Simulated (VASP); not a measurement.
# HfTi (P-6m2) in VASP: single point with PBEsol

Aim: the single point of HfTi with PBEsol.

Everything below comes from runs of VASP 6.6.1. Logs are shortened: lines on timing, memory, paths and dates and some standing lists are left out, and cuts for length are marked.

## Step 1: The cell of the first run

Symmetry: P-6m2, No. 187, hexagonal system. Conventional cell: a = 2.990 Å, b = 2.990 Å, c = 4.751 Å, α = 90.00°, β = 90.00°, γ = 120.00°. Within 3.9 Å of Hf (site symmetry -6m2) lie 6 Ti at 2.94 Å and 6 Hf at 2.99 Å. Ti (site symmetry -6m2) has 6 Hf at 2.94 Å and 6 Ti at 2.99 Å within 3.9 Å.

## Step 2: Single point, PBEsol (functional PBEsol, strained)

File INCAR:

```
PREC = Accurate ; ENCUT = 520
EDIFF = 1E-6 ; ISMEAR = 0
SIGMA = 0.1 ; LREAL = F
LASPH = T ; NELM = 100
ALGO = Normal ; ISIF = 2
LWAVE = F ; LCHARG = F
GGA = PS ; NBANDS = 18
```

File KPOINTS:

```
Automatic mesh
0
Gamma
  15 15 10
```

File POSCAR:

```
HfTi
1.0
    2.9897061645      0.0000000000      0.0000000000
   -1.4948530822      2.5891614883      0.0000000000
    0.0000000000      0.0000000000      4.7507838757
Hf Ti
1 1
Direct
    0.6666666700      0.3333333300      0.5000000000
    0.3333333300      0.6666666700      0.0000000000
```

Potentials or basis: VASP PAW PBE potentials, release 64 (Hf_pv, Ti_sv).

Launch:

```sh
$ cat potpaw_PBE.64/Hf_pv/POTCAR potpaw_PBE.64/Ti_sv/POTCAR > POTCAR
$ mpirun -np 1 vasp_std > vasp.out
```

OUTCAR:

```text
PREC = Accurate
   ENCUT = 520
   EDIFF = 1E-6
   ISMEAR = 0
   LREAL = F
   LASPH = T
   NELM = 100
   ISIF = 2
   GGA = PS

 ion  position               nearest neighbor table
   1  0.667  0.333  0.500-   2 2.94   2 2.94   2 2.94   2 2.94   2 2.94   2 2.94
   2  0.333  0.667  0.000-   1 2.94   1 2.94   1 2.94   1 2.94   1 2.94   1 2.94

  LATTYP: Found a hexagonal cell.
 ALAT       =     2.9897061645
 C/A-ratio  =     1.5890470883

  Lattice vectors:

 A1 = (   2.9897061645,   0.0000000000,   0.0000000000)
 A2 = (  -1.4948530822,   2.5891614883,   0.0000000000)
 A3 = (   0.0000000000,   0.0000000000,   4.7507838757)

Analysis of symmetry for initial positions (statically):
=====================================================================
 Subroutine PRICEL returns:
 Original cell was already a primitive cell.

 Routine SETGRP: Setting up the symmetry group for a
 hexagonal supercell.

 Subroutine GETGRP returns: Found 12 space group operations
 (whereof 12 operations were pure point group operations)
 out of a pool of 24 trial point group operations.

The static configuration has the point symmetry D_3h.

Analysis of symmetry for dynamics (positions and initial velocities):
=====================================================================
 Subroutine PRICEL returns:
 Original cell was already a primitive cell.

 Routine SETGRP: Setting up the symmetry group for a
 hexagonal supercell.

 Subroutine GETGRP returns: Found 12 space group operations
 (whereof 12 operations were pure point group operations)
 out of a pool of 24 trial point group operations.

The dynamic configuration has the point symmetry D_3h.

 Subroutine INISYM returns: Found 12 space group operations
 (whereof 12 operations are pure point group operations),
 and found     1 'primitive' translations

----------------------------------------------------------------------------------------

                                     Primitive cell

  volume of cell :      36.7750

  direct lattice vectors                    reciprocal lattice vectors
     2.989706164  0.000000000  0.000000000     0.334481031  0.193112713  0.000000000
    -1.494853082  2.589161488  0.000000000     0.000000000  0.386225426  0.000000000
     0.000000000  0.000000000  4.750783876     0.000000000  0.000000000  0.210491579

  length of vectors
     2.989706164  2.989706164  4.750783876     0.386225426  0.386225426  0.210491579

  position of ions in fractional coordinates (direct lattice)
     0.666666670  0.333333330  0.500000000
     0.333333330  0.666666670  0.000000000

  ion indices of the primitive-cell ions
   primitive index   ion index
                 1           1
                 2           2

----------------------------------------------------------------------------------------

 KPOINTS: Automatic mesh

Automatic generation of k-mesh.
 Grid dimensions read from file:
 generate k-points for:   15   15   10

 Generating k-lattice:

  Cartesian coordinates                     Fractional coordinates (reciprocal lattice)
     0.022298735  0.012874181  0.000000000     0.066666667  0.000000000  0.000000000
     0.000000000  0.025748362  0.000000000     0.000000000  0.066666667  0.000000000
     0.000000000  0.000000000  0.021049158     0.000000000  0.000000000  0.100000000

  Length of vectors
     0.025748362  0.025748362  0.021049158

  Shift w.r.t. Gamma in fractional coordinates (k-lattice)
     0.000000000  0.000000000  0.000000000

 Subroutine IBZKPT returns following result:
 ===========================================

 Found    162 irreducible k-points:

 Following reciprocal coordinates:
            Coordinates               Weight
  0.000000  0.000000  0.000000      1.000000
  0.066667  0.000000  0.000000      6.000000
  0.133333  0.000000  0.000000      6.000000
  0.200000  0.000000  0.000000      6.000000
  0.266667  0.000000  0.000000      6.000000
  0.333333  0.000000  0.000000      6.000000
[... 16 lines left out ...]
  0.333333  0.200000  0.000000     12.000000
  0.400000  0.200000  0.000000      6.000000
 [... further k-points ...]
   k-points           NKPTS =    162   k-points in BZ     NKDIM =    162   number of bands    NBANDS=     18
   number of dos      NEDOS =    301   number of ions     NIONS =      2
   total plane-waves  NPLWV =  20736
   dimension x,y,z NGX =    24 NGY =   24 NGZ =   36
   dimension x,y,z NGXF=    48 NGYF=   48 NGZF=   72
   ions per type =               1   1
   NGX,Y,Z   is equivalent  to a cutoff of  13.35, 13.35, 12.60 a.u.
   NGXF,Y,Z  is equivalent  to a cutoff of  26.69, 26.69, 25.20 a.u.
 SYSTEM =  unknown system
   PREC   = accura    normal or accurate (medium, high low for compatibility)
   ISTART =      0    job   : 0-new  1-cont  2-samecut
   ICHARG =      2    charge: 1-file 2-atom 10-const
   ISPIN  =      1    spin polarized calculation?
   LNONCOLLINEAR =      F non collinear calculations
   LSORBIT =      F    spin-orbit coupling
   LASPH  =      T    aspherical Exc in radial PAW
   ENCUT  =  520.0 eV  38.22 Ry    6.18 a.u.   5.56  5.56  8.83*2*pi/ulx,y,z
   NELM   =    100;   NELMIN=  2; NELMDL= -5     # of ELM steps
   EDIFF  = 0.1E-05   stopping-criterion for ELM
   LREAL  =      F    real-space projection
   EDIFFG = 0.1E-04   stopping-criterion for IOM
   NSW    =      0    number of steps for IOM
   IBRION =     -1    ionic relax: 0-MD 1-quasi-New 2-CG
   NFREE  =      0    steps in history (QN), initial steepest desc. (CG)
   ISIF   =      2    stress and relaxation
   ISYM   =      2    0-nonsym 1-usesym 2-fastsym
   POTIM  = 0.5000    time-step for ionic-motion
   TEBEG  =    0.0;   TEEND  =   0.0 temperature during run
   PSTRESS=    0.0 pullay stress
   NELECT =      22.0000    total number of electrons
   NUPDOWN=      -1.0000    fix difference up-down
   EMIN   =  10.00;   EMAX   =-10.00  energy-range for DOS
   EFERMI =   0.00;   METHOD = LEGACY
   ISMEAR =     0;   SIGMA  =   0.10  broadening in eV -4-tet -1-fermi 0-gaus
   EFERMI_NEDOS =   21; number of points for ismear=-14 and -15
   IALGO  =     38    algorithm
   IMIX   =      4    mixing-type and parameters
     AMIX     =   0.40;   BMIX     =  1.00
     AMIX_MAG =   1.60;   BMIX_MAG =  1.00
  volume/ion in A,a.u.               =      18.39       124.09
  Fermi-wavevector in a.u.,A,eV,Ry     =   1.379425  2.606735 25.889346  1.902813
  Thomas-Fermi vector in A             =   2.504396
   LORBIT       =      0    0 simple, 1 ext, 2 COOP (PROOUT), +10 PAW based schemes
   GGA     = PS    functional components
   LHFCALC =     F    Hartree Fock is set to
   AEXX    =    0.0000 exact exchange contribution
   IVDW    =     0    specifies the selected vdW correction
   LEPSILON=     F    determine dielectric tensor
   LRPA    =     F    only Hartree local field effects (RPA)
 non-spin polarized calculation
 Gauss-broadening in eV      SIGMA  =   0.10
  energy-cutoff  :      520.00
  volume of cell :       36.78
 maximum number of plane-waves:      1020
 NGX is ok and might be reduce to    24
   NGX = 11   NGY = 11   NGZ = 17

 number of electron      21.9999996 magnetization

 Free energy of the ion-electron system (eV)
  ---------------------------------------------------
  ext. energy  EPLUGINS =         0.00000000
  ---------------------------------------------------
  free energy    TOTEN  =       -18.71258329 eV

  energy without entropy =      -18.70510326  energy(sigma->0) =      -18.70884327

 E-fermi :   6.9252     XC(G=0): -11.8574

 val. band max:        6.9181486785   @ k =   0.1333   0.0667   0.3000
 cond. band min:       6.9313462070   @ k =   0.0667   0.0000   0.5000
 fundamental gap:      0.0131975285
 Fermi energy:         6.9251775204

 k-point     1 :       0.0000    0.0000    0.0000
  band No.  band energies     occupation
      1     -49.6553      2.00000
      2     -26.1662      2.00000
      3     -25.7590      2.00000
      4     -25.7590      2.00000
      5     -23.2266      2.00000
      6     -22.6806      2.00000
[... 10 lines left out ...]
     17       8.8446      0.00000
     18      12.3111      0.00000

 k-point     2 :       0.0667    0.0000    0.0000
  band No.  band energies     occupation
      1     -49.6528      2.00000
      2     -26.1607      2.00000
      3     -25.7768      2.00000
      4     -25.7632      2.00000
      5     -23.2232      2.00000
      6     -22.7309      2.00000
[... 10 lines left out ...]
     17       8.9912      0.00000
     18      12.3275      0.00000

 k-point     3 :       0.1333    0.0000    0.0000
  band No.  band energies     occupation
      1     -49.6456      2.00000
      2     -26.1452      2.00000
      3     -25.8268      2.00000
      4     -25.7751      2.00000
      5     -23.2134      2.00000
      6     -22.8707      2.00000
[... 10 lines left out ...]
     17       9.4311      0.00000
     18      12.3663      0.00000

 k-point     4 :       0.2000    0.0000    0.0000
  band No.  band energies     occupation
      1     -49.6350      2.00000
      2     -26.1224      2.00000
      3     -25.8999      2.00000
      4     -25.7925      2.00000
      5     -23.1989      2.00000
      6     -23.0711      2.00000
[... 375 lines left out ...]
      4     -25.9088      2.00000
      5     -23.5475      2.00000
      6     -23.1487      2.00000
[... 10 lines left out ...]
     17      11.7405      0.00000
     18      13.5105      0.00000

 k-point    23 :       0.3333    0.2000    0.0000
  band No.  band energies     occupation
      1     -49.5937      2.00000
      2     -26.1057      2.00000
      3     -26.0344      2.00000
      4     -25.9343      2.00000
      5     -23.6066      2.00000
      6     -23.1449      2.00000
[... 10 lines left out ...]
     17      11.6396      0.00000
     18      13.6824      0.00000

 k-point    24 :       0.4000    0.2000    0.0000
  band No.  band energies     occupation
      1     -49.5916      2.00000
      2     -26.1137      2.00000
      3     -26.0300      2.00000
      4     -25.9436      2.00000
      5     -23.6265      2.00000
      6     -23.1696      2.00000
[... 10 lines left out ...]
     17      11.6063      0.00000
     18      13.7712      0.00000

 [... further k-points ...]
[... 5 lines left out ...]
  --------------------------------------------------------------------------------------
  -------------------------------------------------------------------------------------
  Total        1.3743355      1.3743355      0.9068747      0.0000000      0.0000000      0.0000000
  in kB       59.8756746     59.8756746     39.5098105      0.0000000      0.0000000      0.0000000
  external PRESSURE =      53.0870532 kB  Pullay stress =       0.0000000 kB

 VOLUME and BASIS-vectors are now :
 -----------------------------------------------------------------------------
  energy-cutoff  :      520.00
  volume of cell :       36.78
      direct lattice vectors                 reciprocal lattice vectors
     2.989706164  0.000000000  0.000000000     0.334481031  0.193112713  0.000000000
    -1.494853082  2.589161488  0.000000000     0.000000000  0.386225426  0.000000000
     0.000000000  0.000000000  4.750783876     0.000000000  0.000000000  0.210491579

 POSITION                                       TOTAL-FORCE (eV/Angst)
 -----------------------------------------------------------------------------------
      1.49485      0.86305      2.37539         0.000000     -0.000000      0.000000
     -0.00000      1.72611      0.00000        -0.000000      0.000000      0.000000
 -----------------------------------------------------------------------------------
    total drift:                                0.000026     -0.000015      0.000000

  FREE ENERGIE OF THE ION-ELECTRON SYSTEM (eV)
  ---------------------------------------------------
  free  energy   TOTEN  =       -18.7125832901 eV

  energy  without entropy=      -18.7051032594  energy(sigma->0) =      -18.70884327
```

Wall time 92 s (1 thread of AMD EPYC 7R43 (Zen 3), shared host); peak memory 0.21 GiB.

Results:

```yaml
Free_energy: -18.7126 eV
Pressure: 5.3 GPa
Band_gap_on_the_k_mesh: zero (band 11 reaches 7.75 eV, above the bottom of band 12 at 6.54 eV)
```

Caveat: the cell differs from its parent crystal (functional PBEsol, strained); the PAW data sets were made with another functional, which shifts forces and pressure a little; spin-orbit coupling is left out, which moves the levels of the heavy elements.
